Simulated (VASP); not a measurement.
# ScCu (P4mm) in VASP: further runs

The runs below take ScCu through single point, with r2SCAN.

Program: VASP 6.6.1. These are calculated values, not measurements. Logs are shortened: lines on timing, memory, paths and dates and some standing lists are left out, and cuts for length are marked.

## Step 1: The cell of the first run

It takes space group P4mm (No. 99, tetragonal). Conventional cell: a = 3.256 Å, b = 3.256 Å, c = 3.256 Å, α = 90.00°, β = 90.00°, γ = 90.00°. Sc (site symmetry 4mm) has 8 Cu at 2.79 to 2.85 Å and 6 Sc at 3.26 Å within 3.7 Å. Cu (site symmetry 4mm) has 8 Sc at 2.79 to 2.85 Å and 6 Cu at 3.26 Å within 3.7 Å.

## Step 2: Single point, r2SCAN (all Sc atoms moved -0.050 Å, as atom 1 along Cartesian [0 0 1])

Input file POSCAR:

```
ScCu
1.0
    3.2560000000      0.0000000000      0.0000000000
    0.0000000000      3.2560000000      0.0000000000
    0.0000000000      0.0000000000      3.2560000000
Sc Cu
1 1
Direct
    0.5000000000      0.5000000000      0.4846437346
    0.0000000000      0.0000000000      0.0000000000
```

Input file INCAR.step1:

```
SYSTEM = ScCu
PREC = Accurate
ENCUT = 520
ISMEAR = 0
SIGMA = 0.15
LREAL = .FALSE.
LASPH = .TRUE.
NELM = 100
NBANDS = 18
GGA = PE
ALGO = Normal
EDIFF = 1E-4
LWAVE = .TRUE.
LCHARG = .FALSE.
```

Input file INCAR.step2:

```
SYSTEM = ScCu
PREC = Accurate
ENCUT = 520
EDIFF = 1E-7
ISMEAR = 0
SIGMA = 0.15
LREAL = .FALSE.
LASPH = .TRUE.
NELM = 100
ALGO = Normal
ISIF = 2
LWAVE = .FALSE.
LCHARG = .TRUE.
METAGGA = R2SCAN
LMIXTAU = .TRUE.
LELF = .TRUE.
LVHAR = .TRUE.
NBANDS = 18
ISTART = 1
```

Input file KPOINTS:

```
regular mesh
0
G
  14 14 14
  0 0 0
```

Potentials or basis: VASP PAW PBE potentials, release 64 (Sc_sv, Cu).

Run with:

```bash
$ cat potpaw_PBE.64/Sc_sv/POTCAR potpaw_PBE.64/Cu/POTCAR > POTCAR
$ cp INCAR.step1 INCAR
$ mpirun -np 1 vasp_std > vasp.out
$ cp INCAR.step2 INCAR
$ mpirun -np 1 vasp_std > vasp.out
```

OUTCAR:

```text
SYSTEM = ScCu
   PREC = Accurate
   ENCUT = 520
   EDIFF = 1E-7
   ISMEAR = 0
   LREAL = .FALSE.
   LASPH = .TRUE.
   NELM = 100
   ISIF = 2
   METAGGA = R2SCAN
   ISTART = 1

 ion  position               nearest neighbor table
   1  0.500  0.500  0.485-   2 2.79   2 2.79   2 2.79   2 2.79   2 2.85   2 2.85   2 2.85   2 2.85

   2  0.000  0.000  0.000-   1 2.79   1 2.79   1 2.79   1 2.79   1 2.85   1 2.85   1 2.85   1 2.85

  LATTYP: Found a simple cubic cell.
 ALAT       =     3.2560000000

  Lattice vectors:

 A1 = (   3.2560000000,   0.0000000000,   0.0000000000)
 A2 = (   0.0000000000,   3.2560000000,   0.0000000000)
 A3 = (   0.0000000000,   0.0000000000,   3.2560000000)

Analysis of symmetry for initial positions (statically):
=====================================================================
 Subroutine PRICEL returns:
 Original cell was already a primitive cell.

 Routine SETGRP: Setting up the symmetry group for a
 simple cubic supercell.

 Subroutine GETGRP returns: Found  8 space group operations
 (whereof  8 operations were pure point group operations)
 out of a pool of 48 trial point group operations.

The static configuration has the point symmetry C_4v.

Analysis of symmetry for dynamics (positions and initial velocities):
=====================================================================
 Subroutine PRICEL returns:
 Original cell was already a primitive cell.

 Routine SETGRP: Setting up the symmetry group for a
 simple cubic supercell.

 Subroutine GETGRP returns: Found  8 space group operations
 (whereof  8 operations were pure point group operations)
 out of a pool of 48 trial point group operations.

The dynamic configuration has the point symmetry C_4v.

 Subroutine INISYM returns: Found  8 space group operations
 (whereof  8 operations are pure point group operations),
 and found     1 'primitive' translations

----------------------------------------------------------------------------------------

                                     Primitive cell

  volume of cell :      34.5186

  direct lattice vectors                    reciprocal lattice vectors
     3.256000000  0.000000000  0.000000000     0.307125307  0.000000000  0.000000000
     0.000000000  3.256000000  0.000000000     0.000000000  0.307125307  0.000000000
     0.000000000  0.000000000  3.256000000     0.000000000  0.000000000  0.307125307

  length of vectors
     3.256000000  3.256000000  3.256000000     0.307125307  0.307125307  0.307125307

  position of ions in fractional coordinates (direct lattice)
     0.500000000  0.500000000  0.484643735
     0.000000000  0.000000000  0.000000000

  ion indices of the primitive-cell ions
   primitive index   ion index
                 1           1
                 2           2

----------------------------------------------------------------------------------------

 KPOINTS: regular mesh

Automatic generation of k-mesh.
 Grid dimensions read from file:
 generate k-points for:   14   14   14

 Generating k-lattice:

  Cartesian coordinates                     Fractional coordinates (reciprocal lattice)
     0.021937522  0.000000000  0.000000000     0.071428571  0.000000000  0.000000000
     0.000000000  0.021937522  0.000000000     0.000000000  0.071428571  0.000000000
     0.000000000  0.000000000  0.021937522     0.000000000  0.000000000  0.071428571

  Length of vectors
     0.021937522  0.021937522  0.021937522

  Shift w.r.t. Gamma in fractional coordinates (k-lattice)
     0.000000000  0.000000000  0.000000000

 Subroutine IBZKPT returns following result:
 ===========================================

 Found    288 irreducible k-points:

 Following reciprocal coordinates:
            Coordinates               Weight
  0.000000  0.000000  0.000000      1.000000
  0.071429  0.000000  0.000000      4.000000
  0.000000  0.000000  0.071429      2.000000
  0.142857  0.000000  0.000000      4.000000
  0.000000  0.000000  0.142857      2.000000
  0.214286  0.000000  0.000000      4.000000
[... 16 lines left out ...]
  0.071429  0.000000  0.214286      8.000000
  0.285714  0.071429  0.000000      8.000000
 [... further k-points ...]
   k-points           NKPTS =    288   k-points in BZ     NKDIM =    288   number of bands    NBANDS=     18
   number of dos      NEDOS =    301   number of ions     NIONS =      2
   total plane-waves  NPLWV =  13824
   dimension x,y,z NGX =    24 NGY =   24 NGZ =   24
   dimension x,y,z NGXF=    48 NGYF=   48 NGZF=   48
   ions per type =               1   1
   NGX,Y,Z   is equivalent  to a cutoff of  12.25, 12.25, 12.25 a.u.
   NGXF,Y,Z  is equivalent  to a cutoff of  24.51, 24.51, 24.51 a.u.
 SYSTEM =  ScCu
   PREC   = accura    normal or accurate (medium, high low for compatibility)
   ISTART =      1    job   : 0-new  1-cont  2-samecut
   ICHARG =      0    charge: 1-file 2-atom 10-const
   ISPIN  =      1    spin polarized calculation?
   LNONCOLLINEAR =      F non collinear calculations
   LSORBIT =      F    spin-orbit coupling
   LASPH  =      T    aspherical Exc in radial PAW
   ENCUT  =  520.0 eV  38.22 Ry    6.18 a.u.   6.05  6.05  6.05*2*pi/ulx,y,z
   NELM   =    100;   NELMIN=  2; NELMDL=  0     # of ELM steps
   EDIFF  = 0.1E-06   stopping-criterion for ELM
   LREAL  =      F    real-space projection
   EDIFFG = 0.1E-05   stopping-criterion for IOM
   NSW    =      0    number of steps for IOM
   IBRION =     -1    ionic relax: 0-MD 1-quasi-New 2-CG
   NFREE  =      0    steps in history (QN), initial steepest desc. (CG)
   ISIF   =      2    stress and relaxation
   ISYM   =      2    0-nonsym 1-usesym 2-fastsym
   POTIM  = 0.5000    time-step for ionic-motion
   TEBEG  =    0.0;   TEEND  =   0.0 temperature during run
   PSTRESS=    0.0 pullay stress
   NELECT =      22.0000    total number of electrons
   NUPDOWN=      -1.0000    fix difference up-down
   EMIN   =  10.00;   EMAX   =-10.00  energy-range for DOS
   EFERMI =   0.00;   METHOD = LEGACY
   ISMEAR =     0;   SIGMA  =   0.15  broadening in eV -4-tet -1-fermi 0-gaus
   EFERMI_NEDOS =   21; number of points for ismear=-14 and -15
   IALGO  =     38    algorithm
   IMIX   =      4    mixing-type and parameters
     AMIX     =   0.40;   BMIX     =  1.00
     AMIX_MAG =   1.60;   BMIX_MAG =  1.00
  volume/ion in A,a.u.               =      17.26       116.47
  Fermi-wavevector in a.u.,A,eV,Ry     =   1.408850  2.662340 27.005625  1.984857
  Thomas-Fermi vector in A             =   2.530966
   LORBIT       =      0    0 simple, 1 ext, 2 COOP (PROOUT), +10 PAW based schemes
   METAGGA = R2SCAN    functional components
   LHFCALC =     F    Hartree Fock is set to
   AEXX    =    0.0000 exact exchange contribution
   IVDW    =     0    specifies the selected vdW correction
   LEPSILON=     F    determine dielectric tensor
   LRPA    =     F    only Hartree local field effects (RPA)
 non-spin polarized calculation
 Gauss-broadening in eV      SIGMA  =   0.15
  energy-cutoff  :      520.00
  volume of cell :       34.52
 maximum number of plane-waves:       952
   NGX = 13   NGY = 13   NGZ = 13

 number of electron      21.9999974 magnetization

 Free energy of the ion-electron system (eV)
  ---------------------------------------------------
  ext. energy  EPLUGINS =         0.00000000
  ---------------------------------------------------
  free energy    TOTEN  =       -22.74334644 eV

  energy without entropy =      -22.72866724  energy(sigma->0) =      -22.73600684

 E-fermi :   5.4780     XC(G=0): -11.9848

 val. band max:        5.4729613245   @ k =   0.0714   0.4286   0.4286
 cond. band min:       5.4850837252   @ k =   0.2857   0.2857   0.0000
 fundamental gap:      0.0121224007
 Fermi energy:         5.4780278652

 k-point     1 :       0.0000    0.0000    0.0000
  band No.  band energies     occupation
      1     -46.3659      2.00000
      2     -23.9098      2.00000
      3     -23.9098      2.00000
      4     -23.9098      2.00000
      5      -2.0066      2.00000
      6       1.4849      2.00000
[... 10 lines left out ...]
     17      12.5744      0.00000
     18      12.5894      0.00000

 k-point     2 :       0.0714    0.0000    0.0000
  band No.  band energies     occupation
      1     -46.3649      2.00000
      2     -23.9217      2.00000
      3     -23.9088      2.00000
      4     -23.9088      2.00000
      5      -1.9194      2.00000
      6       1.5057      2.00000
[... 10 lines left out ...]
     17      12.8075      0.00000
     18      12.8217      0.00000

 k-point     3 :       0.0000    0.0000    0.0714
  band No.  band energies     occupation
      1     -46.3649      2.00000
      2     -23.9218      2.00000
      3     -23.9088      2.00000
      4     -23.9088      2.00000
      5      -1.9195      2.00000
      6       1.5036      2.00000
[... 10 lines left out ...]
     17      12.8071      0.00000
     18      12.8071      0.00000

 k-point     4 :       0.1429    0.0000    0.0000
  band No.  band energies     occupation
      1     -46.3618      2.00000
      2     -23.9550      2.00000
      3     -23.9060      2.00000
      4     -23.9060      2.00000
      5      -1.6617      2.00000
      6       1.5596      2.00000
[... 10 lines left out ...]
     17      13.4154      0.00000
     18      13.4256      0.00000

 k-point     5 :       0.0000    0.0000    0.1429
  band No.  band energies     occupation
      1     -46.3618      2.00000
      2     -23.9550      2.00000
      3     -23.9060      2.00000
      4     -23.9060      2.00000
      5      -1.6618      2.00000
      6       1.5569      2.00000
[... 10 lines left out ...]
     17      13.4142      0.00000
     18      13.4142      0.00000

 k-point     6 :       0.2143    0.0000    0.0000
  band No.  band energies     occupation
      1     -46.3574      2.00000
      2     -24.0027      2.00000
      3     -23.9020      2.00000
      4     -23.9020      2.00000
      5      -1.2449      2.00000
      6       1.6383      2.00000
[... 10 lines left out ...]
     17      14.2550      0.00000
     18      14.2601      0.00000

 k-point     7 :       0.0000    0.0000    0.2143
  band No.  band energies     occupation
      1     -46.3575      2.00000
      2     -24.0027      2.00000
      3     -23.9020      2.00000
      4     -23.9020      2.00000
      5      -1.2452      2.00000
      6       1.6360      2.00000
[... 10 lines left out ...]
     17      14.2528      0.00000
     18      14.2528      0.00000

 k-point     8 :       0.2857    0.0000    0.0000
  band No.  band energies     occupation
      1     -46.3526      2.00000
      2     -24.0552      2.00000
      3     -23.8975      2.00000
      4     -23.8975      2.00000
      5      -0.6910      2.00000
      6       1.7289      2.00000
[... 10 lines left out ...]
     17      15.2370      0.00000
     18      15.2387      0.00000
[... 229 lines left out ...]
     17      12.9830      0.00000
     18      13.5928      0.00000

 k-point    20 :       0.0714    0.0000    0.1429
  band No.  band energies     occupation
      1     -46.3608      2.00000
      2     -23.9539      2.00000
      3     -23.9177      2.00000
      4     -23.9050      2.00000
      5      -1.5779      2.00000
      6       1.5746      2.00000
[... 10 lines left out ...]
     17      12.9737      0.00000
     18      13.5919      0.00000

 k-point    21 :       0.2143    0.0714    0.0000
  band No.  band energies     occupation
      1     -46.3564      2.00000
      2     -24.0014      2.00000
      3     -23.9135      2.00000
      4     -23.9010      2.00000
      5      -1.1655      2.00000
      6       1.6526      2.00000
[... 10 lines left out ...]
     17      13.7404      0.00000
     18      14.4014      0.00000

 k-point    22 :       0.0000    0.2143    0.0714
  band No.  band energies     occupation
      1     -46.3564      2.00000
      2     -24.0014      2.00000
      3     -23.9135      2.00000
      4     -23.9009      2.00000
      5      -1.1655      2.00000
      6       1.6510      2.00000
[... 10 lines left out ...]
     17      13.7444      0.00000
     18      14.3959      0.00000

 k-point    23 :       0.0714    0.0000    0.2143
  band No.  band energies     occupation
      1     -46.3564      2.00000
      2     -24.0014      2.00000
      3     -23.9135      2.00000
      4     -23.9009      2.00000
      5      -1.1658      2.00000
      6       1.6497      2.00000
[... 10 lines left out ...]
     17      13.7389      0.00000
     18      14.3940      0.00000

 k-point    24 :       0.2857    0.0714    0.0000
  band No.  band energies     occupation
      1     -46.3515      2.00000
      2     -24.0538      2.00000
      3     -23.9088      2.00000
      4     -23.8964      2.00000
      5      -0.6187      2.00000
      6       1.7382      2.00000
[... 10 lines left out ...]
     17      14.5999      0.00000
     18      15.3457      0.00000

 [... further k-points ...]

------------------------ aborting loop because EDIFF is reached ----------------------------------------

  FORCE on cell =-STRESS in cart. coord.  units (eV):
  Direction    XX          YY          ZZ          XY          YZ          ZX
  --------------------------------------------------------------------------------------
  -------------------------------------------------------------------------------------
  Total       -0.2474586     -0.2474586     -0.2507311      0.0000000      0.0000000     -0.0000000
  in kB      -11.4857634    -11.4857634    -11.6376606      0.0000000      0.0000000     -0.0000000
  external PRESSURE =     -11.5363958 kB  Pullay stress =       0.0000000 kB

 VOLUME and BASIS-vectors are now :
 -----------------------------------------------------------------------------
  energy-cutoff  :      520.00
  volume of cell :       34.52
      direct lattice vectors                 reciprocal lattice vectors
     3.256000000  0.000000000  0.000000000     0.307125307  0.000000000  0.000000000
     0.000000000  3.256000000  0.000000000     0.000000000  0.307125307  0.000000000
     0.000000000  0.000000000  3.256000000     0.000000000  0.000000000  0.307125307

 POSITION                                       TOTAL-FORCE (eV/Angst)
 -----------------------------------------------------------------------------------
      1.62800      1.62800      1.57800         0.000000      0.000000      0.175038
      0.00000      0.00000      0.00000         0.000000     -0.000000     -0.175038
 -----------------------------------------------------------------------------------
    total drift:                                0.000000     -0.000000      0.002198

  FREE ENERGIE OF THE ION-ELECTRON SYSTEM (eV)
  ---------------------------------------------------
  free  energy   TOTEN  =       -22.7433464370 eV

  energy  without entropy=      -22.7286672433  energy(sigma->0) =      -22.73600684
```

Run time: 4.9 min. Hardware: 1 thread of Intel Xeon Platinum 8259CL at 2.50GHz (Skylake/Cascade Lake), shared host; peak memory 0.3 GiB.

Results:

| Quantity | Value |
| --- | --- |
| Free energy | -22.7433 eV |
| Pressure | -1.2 GPa |
| Largest force | 0.175 eV/Å |
| Band gap on the k mesh | zero (bands 11 and 12 overlap by 2.21 eV) |

Forces in eV/Å, atoms in the order of the input:
```
Sc   0.000  0.000  0.175
Cu   0.000  0.000 -0.175
```

Caveat: the cell differs from its parent crystal (all Sc atoms moved -0.050 Å, as atom 1 along Cartesian [0 0 1]); the PAW data sets were made with another functional, which shifts forces and pressure a little.

[end of part 1 of 2]
